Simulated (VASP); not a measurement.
```
! title: The (0 0 1) face of TiOF: relaxation and electronic structure
! method: PBE, no spin polarisation; plane waves and PAW (Ti, O, F) (and 1 further level or step)
! program: VASP 6.6.1
! settings of one run: PAW datasets (Ti, O, F), PAW release PBE 64, 5×5×1 k-mesh, ENCUT 400 eV, ISMEAR 0, SIGMA 0.05 eV
! notes: Values taken over the cell’s volume include its vacuum. The program warned about the flatness of the vacuum, which adds doubt to these levels. The cell in the plane was kept as given and was not relaxed here.
! work function of the slab: 1.84 eV
! polarisability per area of the slab or monolayer: 0.997 Å
CELL_PARAMETERS angstrom
2.86246 0.00000 0.00000
0.00000 2.86246 0.00000
0.00000 0.00000 22.87041
ATOMIC_POSITIONS crystal
Ti 0.00000 0.00000 0.32793
Ti 0.00000 0.00000 0.50100
Ti 0.00000 0.00000 0.67425
O 0.50000 0.50000 0.32793
O 0.50000 0.50000 0.50347
O 0.50000 0.50000 0.69073
F 0.00000 0.00000 0.41397
F 0.00000 0.00000 0.58994
```

Wall times in the study that this comes from, which may hold more runs than are used here (VASP, PBE, Ti3O3F2, 8 atoms, k-mesh 5×5×1, cutoff 400 eV), all on 2 MPI ranks of Intel Xeon Platinum 8488C (Sapphire Rapids), shared host:

| run | runs | wall time |
| --- | --- | --- |
| relaxation of atoms | 1 | 2.7 min |
| SCF, bands and DOS | 1 | 74 s |
| SCF | 3 | 30 to 53 s each |
| SCF (altered settings) | 1 | 24 s |

[Lines on the potential files, build, host, timing and source positions are cut from VASP's logs without a mark.]

[Logs are printed without paths, hosts, clocks, repeated set-up lines and the standing remarks that a program may print on its own settings, such as how far it seeks lower states.]

[Hosts, paths, dates, database ids (printed as entryN), source tags and the programs' standing remarks are cut or masked in the printed files.]

[In band tables of VASP the shares of atoms and orbitals are scaled to a sum of 1 inside the atoms' spheres.]

[Runs that stopped without an error message from VASP are left out.]
